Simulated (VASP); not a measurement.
Wanted: the native input for a VASP 6.6.1 run.

| Quantity | Value |
| --- | --- |
| Task | single point |
| Functional | PBEsol |
| Potentials or basis | VASP PAW PBE potentials, release 64 (Gd, Pd) |
| Cutoff | 520 eV |
| k mesh | 3 × 5 × 5 |
| Occupations | methfessel-paxton, width 0.15 eV |
| Spin | collinear spin, antiferromagnetic start |
| Starting moments | [5.6, -5.6, 0.0, 0.0, 0.0, 0.0, 0.0, 0.0] μB |
| Dipole correction | no |
| Further INCAR settings | ALGO = Normal; EDIFF = 1e-07; NBANDS = 62 |

The structure of GdPd3 lies in POSCAR:

```
GdPd3
1.0
    8.1600000000      0.0000000000      0.0000000000
    0.0000000000      4.0800000000      0.0000000000
    0.0000000000      0.0000000000      4.0800000000
Gd Pd
2 6
Direct
    0.0000000000      0.0000000000      0.0000000000
    0.5000000000      0.0000000000      0.0000000000
    0.0000000000      0.5000000000      0.5000000000
    0.2500000000      0.0000000000      0.5000000000
    0.2500000000      0.5000000000      0.0000000000
    0.5000000000      0.5000000000      0.5000000000
    0.7500000000      0.0000000000      0.5000000000
    0.7500000000      0.5000000000      0.0000000000
```

The input as run:

INCAR

```
SYSTEM = GdPd3
ALGO     = Normal         ! electronic algorithm
EDIFF    = 1E-7           ! SCF threshold, eV
ENCUT    = 520            ! plane-wave cutoff, eV
GGA      = PS             ! functional
ISIF     = 2              ! what is computed and relaxed
ISMEAR   = 1              ! smearing method
ISPIN    = 2              ! spin polarisation
LASPH    = .True.         ! aspherical terms in the spheres
LCHARG   = .False.        ! write CHGCAR
LMAXMIX  = 6              ! l up to which the mixer works
LORBIT   = 11             ! projections on sites
LREAL    = .False.        ! projectors in reciprocal space
LWAVE    = .False.        ! write WAVECAR
MAGMOM   = 5.6 -5.6 0 0 0 0 0 0 ! initial moments
NBANDS   = 62             ! bands
NELM     = 150            ! most SCF steps
PREC     = Accurate       ! precision mode
SIGMA    = 0.15           ! smearing width, eV
```

KPOINTS

```
k-points
0
Gamma
  3 5 5
  0 0 0
```

Potentials or basis: VASP PAW PBE potentials, release 64 (Gd, Pd).

Launch:

```bash
$ cat potpaw_PBE.64/Gd/POTCAR potpaw_PBE.64/Pd/POTCAR > POTCAR
$ mpirun -np 1 vasp_std > vasp.out
```

Results of the run:

```yaml
Pressure: -0.8 GPa
Band_gap_on_the_k_mesh: zero (filled and empty bands overlap)
Net_moment: 0.00 μB per cell
Site_moments: Gd +6.80, -6.80; Pd +0.02, +0.00, -0.02 (each value once) μB
Valence_electrons_inside_the_program's_atomic_spheres: Gd 15.28; Pd 9.47, 9.48 (each value once)
```

Caveat: the antiferromagnetic order is the one typed at the start, and another may lie lower; the PAW data sets were made with another functional, which shifts forces and pressure a little; spin-orbit coupling is left out, which moves the levels of the heavy elements; semilocal functionals describe open f shells poorly, which spoils levels, moments and volumes.

Wall time 13 min on 1 thread of Intel Xeon 8481C, with other jobs on the host, peak memory 0.38 GiB.
